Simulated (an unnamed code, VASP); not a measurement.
# Ca8HF16 in two plane-wave programs, part 2 of 2

Aim: how closely do two programs agree when they are given the same cell, functional and k mesh? Of the first pair: The structure shown is the start of the unnamed-code relaxation below; VASP solves that cell, so the two are compared at the walk's first step.

VASP 6.6.1 and the unnamed code.

So far: Starting point; the unnamed code: relaxation, HSE06.

**3. VASP: single point, HSE06, start cell, pair 1**

Level of this step: HSE06; plane waves and PAW (H, F, Ca_sv) (VASP).

The same cell, functional, mesh and smearing now go to VASP, with its own data sets.

Lines of VASP's logs that name or quote its potential files are left out.

The run reads the wave functions of an earlier VASP run, which isn't shown here.

Input file INCAR:

```
SYSTEM = Ca8HF16
PREC = Accurate
ENCUT = 520
EDIFF = 1E-06
NELM = 100
ISMEAR = -1
SIGMA = 0.01
LREAL = Auto
ALGO = Normal
LHFCALC = .TRUE.
AEXX = 0.25
GGA = PE
HFSCREEN = 0.208
LASPH = .TRUE.
NELECT = 192
NBANDS = 113
PRECFOCK = Fast
LORBIT = 11
LWAVE = .FALSE.
LCHARG = .FALSE.
ISIF = 2
```

Input file POSCAR:

```
Ca8HF16
1.0
    0.0000000000      5.4620000000      5.4620000000
    5.4620000000      0.0000000000      5.4620000000
    5.4620000000      5.4620000000      0.0000000000
H F Ca
1 16 8
Direct
    0.2500000000      0.5000000000      0.5000000000
    0.3537636397      0.3962363603      0.3962363603
    0.1462363603      0.6037636397      0.6037636397
    0.3762282131      0.3806967228      0.8684922190
    0.3762282131      0.8684922190      0.3806967228
    0.3734890150      0.8765109850      0.8765109850
    0.8810170267      0.3689829733      0.3689829733
    0.8745828451      0.3806967228      0.8684922190
    0.8745828451      0.8684922190      0.3806967228
    0.8840491578      0.8659508422      0.8659508422
    0.1265109850      0.1234890150      0.1234890150
    0.1237717869      0.1315077810      0.6193032772
    0.1237717869      0.6193032772      0.1315077810
    0.6159508422      0.1340491578      0.1340491578
    0.6254171549      0.1315077810      0.6193032772
    0.6254171549      0.6193032772      0.1315077810
    0.6189829733      0.6310170267      0.6310170267
    0.9987922007      0.0000000000      0.0000000000
    0.0027005676      0.0008096851      0.4937891798
    0.0027005676      0.4937891798      0.0008096851
    0.9680578543      0.5000000000      0.5000000000
    0.5012077993      0.0000000000      0.0000000000
    0.4972994324      0.9991903149      0.5062108202
    0.4972994324      0.5062108202      0.9991903149
    0.5319421457      0.5000000000      0.5000000000
```

Input file KPOINTS:

```
Automatic mesh
0
Gamma
1 1 1
0 0 0
```

Potentials, in the order of the species: H, F and Ca_sv (PBE family, release 64).

Launch:

```bash
export OMP_NUM_THREADS=3
mpirun -np 1 vasp_gam
```

Numbers of over 12 decimals in the logs are rounded to 6 here.

The program printed:

```text
[banner, memory and clock lines left out]
running    1 mpi-ranks, on    1 nodes
 distrk:  each k-point on    1 cores,    1 groups
 distr:  one band on    1 cores,    1 groups
 Offloading initialized ...    1 GPUs detected
 POSCAR found type information on POSCAR H F Ca
 POSCAR found :  3 types and      25 ions
 LDA part: xc-table for (Slater+PW92), standard interpolation
 found WAVECAR, reading the header
 POSCAR, INCAR and KPOINTS ok, starting setup
 FFT: planning ... GRIDC
 FFT: planning ... GRID_SOFT
 FFT: planning ... GRID
 reading WAVECAR
 the WAVECAR file was read successfully
 initial charge from wavefunction
 entering main loop
       N       E                     dE             d eps       ncg     rms          rms(c)
DAV:   1    -0.170437230280E+03   -0.17044E+03   -0.53934E+00   259   0.931E+00    0.148E+00
DAV:   2    -0.170448747699E+03   -0.11517E-01   -0.34219E-01   300   0.229E+00    0.942E-01
DAV:   3    -0.170423886733E+03    0.24861E-01   -0.88662E-02   284   0.106E+00    0.584E-01
DAV:   4    -0.170421653791E+03    0.22329E-02   -0.12004E-02   308   0.353E-01    0.401E-01
DAV:   5    -0.170420109664E+03    0.15441E-02   -0.17642E-03   332   0.167E-01    0.210E-01
DAV:   6    -0.170419645955E+03    0.46371E-03   -0.47730E-04   316   0.844E-02    0.110E-01
DAV:   7    -0.170419499074E+03    0.14688E-03   -0.77265E-05   308   0.409E-02    0.633E-02
DAV:   8    -0.170419453247E+03    0.45827E-04   -0.37758E-05   292   0.233E-02    0.388E-02
DAV:   9    -0.170419442029E+03    0.11217E-04   -0.12711E-05   276   0.141E-02    0.236E-02
DAV:  10    -0.170419440102E+03    0.19274E-05   -0.39663E-06   212   0.836E-03    0.140E-02
DAV:  11    -0.170419440508E+03   -0.40552E-06   -0.12319E-06   156   0.540E-03
   1 F= -.17041944E+03 E0= -.17041944E+03  d E =-.499261E-11
```

OUTCAR, selected parts (step 3):

```text
NELECT = 192

 ion  position               nearest neighbor table
   1  0.250  0.500  0.500-   2 1.13   3 1.13
   2  0.354  0.396  0.396-   1 1.13  21 2.46  25 2.46  24 2.51  23 2.51
   3  0.146  0.604  0.604-   1 1.13  21 2.46  25 2.46  19 2.51  20 2.51
   4  0.376  0.381  0.868-  25 2.34  20 2.36  24 2.38  22 2.40
   5  0.376  0.868  0.381-  25 2.34  19 2.36  23 2.38  22 2.40
   6  0.373  0.877  0.877-  23 2.34  24 2.34  18 2.36  22 2.36
   7  0.881  0.369  0.369-  21 2.21  25 2.21  19 2.32  20 2.32
   8  0.875  0.381  0.868-  21 2.34  20 2.36  24 2.38  18 2.40
   9  0.875  0.868  0.381-  21 2.34  19 2.36  23 2.38  18 2.40
  10  0.884  0.866  0.866-  20 2.35  19 2.35  18 2.42  22 2.42
  11  0.127  0.123  0.123-  19 2.34  20 2.34  18 2.36  22 2.36
  12  0.124  0.132  0.619-  21 2.34  23 2.36  19 2.38  18 2.40
  13  0.124  0.619  0.132-  21 2.34  24 2.36  20 2.38  18 2.40
  14  0.616  0.134  0.134-  24 2.35  23 2.35  18 2.42  22 2.42
  15  0.625  0.132  0.619-  25 2.34  23 2.36  19 2.38  22 2.40
  16  0.625  0.619  0.132-  25 2.34  24 2.36  20 2.38  22 2.40
  17  0.619  0.631  0.631-  21 2.21  25 2.21  24 2.32  23 2.32
  18  0.999  0.000  0.000-   6 2.36  11 2.36   9 2.40   8 2.40  12 2.40  13 2.40  10 2.42  14 2.42

  LATTYP: Found a face centered cubic cell.
 ALAT       =    10.9240000000

 Subroutine GETGRP returns: Found  8 space group operations
 (whereof  4 operations were pure point group operations)

The static configuration has the point symmetry C_2v.
 The point group associated with its full space group is D_2h.

 Found      1 irreducible k-points:

   k-points           NKPTS =      1   k-points in BZ     NKDIM =      1   number of bands    NBANDS=    113

   dimension x,y,z NGX =    60 NGY =   60 NGZ =   60
   dimension x,y,z NGXF=   120 NGYF=  120 NGZF=  120

   ENCUT  =  520.0 eV  38.22 Ry    6.18 a.u.  14.36 14.36 14.36*2*pi/ulx,y,z

 k-points in reciprocal lattice and weights: Automatic mesh
   0.00000000  0.00000000  0.00000000       1.000

  exchange ACFDT corr.  =         0.00000000  see jH, gK, PRB 81, 115126

 average (electrostatic) potential at core
       1 -34.9154       2 -71.7148       3 -71.7148       4 -69.2972       5 -69.2972
       6 -69.2651       7 -70.0649       8 -69.2972       9 -69.2972      10 -69.3289
      11 -69.2651      12 -69.2972      13 -69.2972      14 -69.3289      15 -69.2972
      16 -69.2972      17 -70.0649      18 -40.6990      19 -40.7461      20 -40.7461
      21 -40.8853      22 -40.6990      23 -40.7461      24 -40.7461      25 -40.8853

 E-fermi :  -2.1608

 k-point     1 :       0.0000    0.0000    0.0000
  band No.  band energies     occupation
    ...
     92      -2.7434      2.00000
     93      -2.6620      2.00000
     94      -2.5429      2.00000
     95      -2.5131      2.00000
     96      -2.4147      2.00000
     97       6.7627      0.00000
     98       7.8733      0.00000
     99       7.9679      0.00000
    100       8.0638      0.00000
    101       9.0391      0.00000
    ...

  Total       -5.3533485     -0.4943506     -0.4943506      0.0000000      3.4612385      0.0000000
  in kB      -26.3178870     -2.4303040     -2.4303040      0.0000000     17.0159823      0.0000000
  external PRESSURE =     -10.3928317 kB  Pullay stress =       0.0000000 kB

  energy-cutoff  :      520.00
  volume of cell :      325.90
      direct lattice vectors                 reciprocal lattice vectors
     0.000000000  5.462000000  5.462000000    -0.091541560  0.091541560  0.091541560
     5.462000000  0.000000000  5.462000000     0.091541560 -0.091541560  0.091541560
     5.462000000  5.462000000  0.000000000     0.091541560  0.091541560 -0.091541560

 POSITION                                       TOTAL-FORCE (eV/Angst)
 -----------------------------------------------------------------------------------
      5.46200      4.09650      4.09650         0.000000     -0.000000      0.000000
      4.32849      4.09650      4.09650         0.396743      0.000000      0.000000
      6.59551      4.09650      4.09650        -0.396743      0.000000      0.000000
      6.82307      6.79866      4.13432        -0.012838     -0.013253     -0.000243
      6.82307      4.13432      6.79866        -0.012838     -0.000243     -0.013253
      9.57501      6.82750      6.82750        -0.006015      0.000000      0.000000
      4.03077      6.82750      6.82750         0.007969      0.000000      0.000000
      6.82307      9.52068      6.85634        -0.012838      0.000243      0.013253
      6.82307      6.85634      9.52068        -0.012838      0.013253      0.000243
      9.45965      9.55850      9.55850         0.009148      0.000000      0.000000
      1.34899      1.36550      1.36550         0.006015      0.000000      0.000000
      4.10093      4.05868      1.39434         0.012838      0.000243      0.013253
      4.10093      1.39434      4.05868         0.012838      0.013253      0.000243
      1.46435      4.09650      4.09650        -0.009148     -0.000000     -0.000000
      4.10093      6.79866      4.13432         0.012838     -0.013253     -0.000243
      4.10093      4.13432      6.79866         0.012838     -0.000243     -0.013253
      6.89323      6.82750      6.82750        -0.007969      0.000000      0.000000
      0.00000      5.45540      5.45540         0.000000      0.004515      0.004515
      2.70150      2.71183      0.01917         0.003256     -0.001821      0.001821
      2.70150      0.01917      2.71183         0.003256      0.001821     -0.001821
      5.46200      8.01853      8.01853         0.000000     -0.006082     -0.006082
      0.00000      2.73760      2.73760         0.000000     -0.004515     -0.004515
      8.22250      5.48117      8.17383        -0.003256      0.001821     -0.001821
      8.22250      8.17383      5.48117        -0.003256     -0.001821      0.001821
      5.46200      5.63647      5.63647         0.000000      0.006082      0.006082
 -----------------------------------------------------------------------------------
    total drift:                               -0.000001      0.000008     -0.000009

  FREE ENERGIE OF THE ION-ELECTRON SYSTEM (eV)
  ---------------------------------------------------
  free  energy   TOTEN  =      -170.4194405077 eV

  energy  without entropy=     -170.4194405076  energy(sigma->0) =     -170.41944051

 total charge
# of ion       s       p       d       tot
------------------------------------------
    1        0.476   0.139   0.000   0.615
    2        1.746   4.445   0.000   6.191
    3        1.746   4.445   0.000   6.191
    4        1.740   4.422   0.000   6.163
    5        1.740   4.422   0.000   6.163
    6        1.741   4.426   0.000   6.167
    7        1.744   4.445   0.000   6.189
    8        1.740   4.422   0.000   6.163
    9        1.740   4.422   0.000   6.163
   10        1.740   4.418   0.000   6.158
   11        1.741   4.426   0.000   6.167
   12        1.740   4.422   0.000   6.163
   13        1.740   4.422   0.000   6.163
   14        1.740   4.418   0.000   6.158
   15        1.740   4.422   0.000   6.163
   16        1.740   4.422   0.000   6.163
   17        1.744   4.445   0.000   6.189
   18        2.012   5.867   0.159   8.038
   19        2.014   5.871   0.171   8.057
   20        2.014   5.871   0.171   8.057
   21        2.021   5.883   0.212   8.116
   22        2.012   5.867   0.159   8.038
   23        2.014   5.871   0.171   8.057
   24        2.014   5.871   0.171   8.057
   25        2.021   5.883   0.212   8.116
--------------------------------------------------
tot         44.462 117.973   1.427 163.862
```

The run ends at a pressure of -1.04 GPa, with forces up to 0.40 eV/Å.

**4. Comparison**

Known differences besides the potentials themselves: exact exchange at q = 0 is treated differently, which shows on coarse meshes; VASP keeps PBE cores, the unnamed code makes them for the functional; the cutoff is 420 eV in the unnamed code and 520 eV in VASP (PREC = Accurate, projectors in real space); VASP takes a coarser grid for exact exchange (PRECFOCK = Fast). Total energies have different zeros and are not compared.

Forces on 7 of the 25 atoms, those with the largest forces and the largest differences (eV/Å; atoms numbered as in POSCAR):

```csv
atom,"unnamed code x, y, z","VASP x, y, z"
F2,"0.498, 0.000, 0.000","0.397, 0.000, 0.000"
F3,"-0.498, 0.000, 0.000","-0.397, 0.000, 0.000"
F7,"0.038, 0.000, 0.000","0.008, 0.000, 0.000"
F17,"-0.038, 0.000, 0.000","-0.008, 0.000, 0.000"
Ca20,"0.012, 0.017, -0.017","0.003, 0.002, -0.002"
Ca21,"0.000, -0.026, -0.026","0.000, -0.006, -0.006"
Ca25,"0.000, 0.026, 0.026","0.000, 0.006, 0.006"
```

The forces differ by 19 meV/Å r.m.s., which is 29.0 % of the r.m.s. force of 0.065 eV/Å (both taken over all components). The cell carries a charge of +1 e against a uniform background, so its pressure also hangs on how the neutralising background is counted, and in a defect's cell a gap may be the spacing between its levels.

**5. The unnamed code: relaxation, HSE06**

This run makes the geometry at which the two programs are then compared.

The structure compared here is the end of the unnamed-code relaxation.

This is the run of step 2 again, met here at its other cell.

**6. VASP: single point, HSE06, relaxed atoms in a fixed cell, pair 2**

The same cell, functional, mesh and smearing now go to VASP, with its own data sets.

The run reads the wave functions of an earlier VASP run, which isn't shown here.

INCAR is that of step 3.

Input file POSCAR:

```
Ca8HF16
1.0
    0.0000000000      5.4620000000      5.4620000000
    5.4620000000      0.0000000000      5.4620000000
    5.4620000000      5.4620000000      0.0000000000
H F Ca
1 16 8
Direct
    0.2500000000      0.5000000000      0.5000000000
    0.3523169971      0.3976830029      0.3976830029
    0.1476830029      0.6023169971      0.6023169971
    0.3760096551      0.3809993718      0.8681793713
    0.3760096551      0.8681793713      0.3809993718
    0.3737042294      0.8762957706      0.8762957706
    0.8805671990      0.3694328010      0.3694328010
    0.8748116017      0.3809993718      0.8681793713
    0.8748116017      0.8681793713      0.3809993718
    0.8840502709      0.8659497291      0.8659497291
    0.1262957706      0.1237042294      0.1237042294
    0.1239903449      0.1318206287      0.6190006282
    0.1239903449      0.6190006282      0.1318206287
    0.6159497291      0.1340502709      0.1340502709
    0.6251883983      0.1318206287      0.6190006282
    0.6251883983      0.6190006282      0.1318206287
    0.6194328010      0.6305671990      0.6305671990
    0.9991470890      0.0000000000      0.0000000000
    0.0025791181      0.0011012884      0.4937404755
    0.0025791181      0.4937404755      0.0011012884
    0.9680794019      0.5000000000      0.5000000000
    0.5008529110      0.0000000000      0.0000000000
    0.4974208819      0.9988987116      0.5062595245
    0.4974208819      0.5062595245      0.9988987116
    0.5319205981      0.5000000000      0.5000000000
```

KPOINTS is that of step 3.

The program printed:

```text
[... set-up lines as in an earlier step ...]
 entering main loop
       N       E                     dE             d eps       ncg     rms          rms(c)
DAV:   1    -0.170440693426E+03   -0.17044E+03   -0.53765E+00   259   0.931E+00    0.148E+00
DAV:   2    -0.170452736712E+03   -0.12043E-01   -0.33960E-01   300   0.228E+00    0.940E-01
DAV:   3    -0.170427993677E+03    0.24743E-01   -0.87708E-02   284   0.106E+00    0.583E-01
DAV:   4    -0.170425746052E+03    0.22476E-02   -0.11956E-02   324   0.351E-01    0.399E-01
[...]
DAV:   9    -0.170423538480E+03    0.11196E-04   -0.12322E-05   260   0.141E-02    0.235E-02
DAV:  10    -0.170423536564E+03    0.19165E-05   -0.38478E-06   212   0.845E-03    0.140E-02
DAV:  11    -0.170423536969E+03   -0.40504E-06   -0.12331E-06   156   0.537E-03
   1 F= -.17042354E+03 E0= -.17042354E+03  d E =-.714987E-13
```

From OUTCAR (step 6):

```text
  Total       -4.2478604     -0.4875415     -0.4875415      0.0000000      3.5156719      0.0000000
  in kB      -20.8831369     -2.3968294     -2.3968294      0.0000000     17.2835852      0.0000000
  external PRESSURE =      -8.5589319 kB  Pullay stress =       0.0000000 kB

 POSITION                                       TOTAL-FORCE (eV/Angst)
 -----------------------------------------------------------------------------------
      5.46200      4.09650      4.09650         0.000000      0.000000      0.000000
      4.34429      4.09650      4.09650        -0.135222      0.000000      0.000000
      6.57971      4.09650      4.09650         0.135222      0.000000      0.000000
      6.82301      6.79576      4.13478        -0.002941      0.003266     -0.010148
      6.82301      4.13478      6.79576        -0.002941     -0.010148      0.003266
      9.57265      6.82750      6.82750         0.001474      0.000000      0.000000
      4.03568      6.82750      6.82750        -0.038379      0.000000      0.000000
      6.82301      9.52022      6.85924        -0.002941      0.010148     -0.003266
      6.82301      6.85924      9.52022        -0.002941     -0.003266      0.010148
      9.45963      9.55850      9.55850         0.005432      0.000000      0.000000
      1.35135      1.36550      1.36550        -0.001474      0.000000      0.000000
      4.10099      4.05822      1.39724         0.002941      0.010148     -0.003266
      4.10099      1.39724      4.05822         0.002941     -0.003266      0.010148
      1.46437      4.09650      4.09650        -0.005432      0.000000      0.000000
[...]
-----------------------------------------------------------------------------------
    total drift:                                0.000019      0.000027     -0.000022

  FREE ENERGIE OF THE ION-ELECTRON SYSTEM (eV)
  ---------------------------------------------------
  free  energy   TOTEN  =      -170.4235369689 eV

  energy  without entropy=     -170.4235369689  energy(sigma->0) =     -170.42353697

[... 2 parts as in an earlier step ...]

[... 1 further part left out ...]
[key lines of the parts left out:]
E-fermi :  -2.1198
```

The run ends at a pressure of -0.86 GPa, with forces up to 0.14 eV/Å.

**7. Side by side**

Compared:

```csv
quantity,unnamed code,VASP,difference
gap on the k mesh (eV),9.184,9.197,-0.013
```

Forces on 7 of the 25 atoms, those with the largest forces and the largest differences (eV/Å; atoms numbered as in POSCAR):

```csv
atom,"unnamed code x, y, z","VASP x, y, z"
F2,"-0.021, 0.000, 0.000","-0.135, 0.000, 0.000"
F3,"0.021, 0.000, 0.000","0.135, 0.000, 0.000"
F7,"-0.007, 0.000, 0.000","-0.038, 0.000, 0.000"
F17,"0.007, 0.000, 0.000","0.038, 0.000, 0.000"
Ca20,"0.007, 0.002, -0.002","-0.002, -0.014, 0.014"
Ca21,"0.000, -0.004, -0.004","0.000, 0.016, 0.016"
Ca25,"0.000, 0.004, 0.004","0.000, -0.016, -0.016"
```

The forces differ by 21 meV/Å r.m.s., where the r.m.s. force is 0.004 eV/Å in the unnamed code and 0.024 eV/Å in VASP: the atoms lie near their places of rest in the unnamed code, so a percentage would say little (all taken over all components). A gap on the mesh is an upper bound, since the band edges may lie between its points. The cell carries a charge of +1 e against a uniform background, so its pressure also hangs on how the neutralising background is counted, and in a defect's cell a gap may be the spacing between its levels.

**8. Summary of results**

```
r.m.s. force difference (single point, HSE06, start cell, pair 1)                    : 19 meV/Å
r.m.s. force difference (single point, HSE06, relaxed atoms in a fixed cell, pair 2) : 21 meV/Å
```

In words: The r.m.s. force difference is 21 meV/Å (single point, HSE06, relaxed atoms in a fixed cell, pair 2), beyond the 12 meV/Å picked in this series as the mark of a large difference. What causes the difference of the single point, HSE06, start cell, pair 1 pair stays open here. What causes the difference of the single point, HSE06, relaxed atoms in a fixed cell, pair 2 pair stays open here. Such differences can come from data sets, numerical settings and the points named under the comparisons, not from the functional's error against experiment.

[Lines on the potential files, build, host, timing and source positions are cut from VASP's logs without a mark.]

[Logs are printed without paths, hosts, clocks, repeated set-up lines and the standing remarks that a program may print on its own settings, such as how far it seeks lower states.]

[Hosts, paths, dates, database ids (printed as entryN), source tags and the programs' standing remarks are cut or masked in the printed files.]

[VASP runs that did not converge can be left out without a line of their own.]
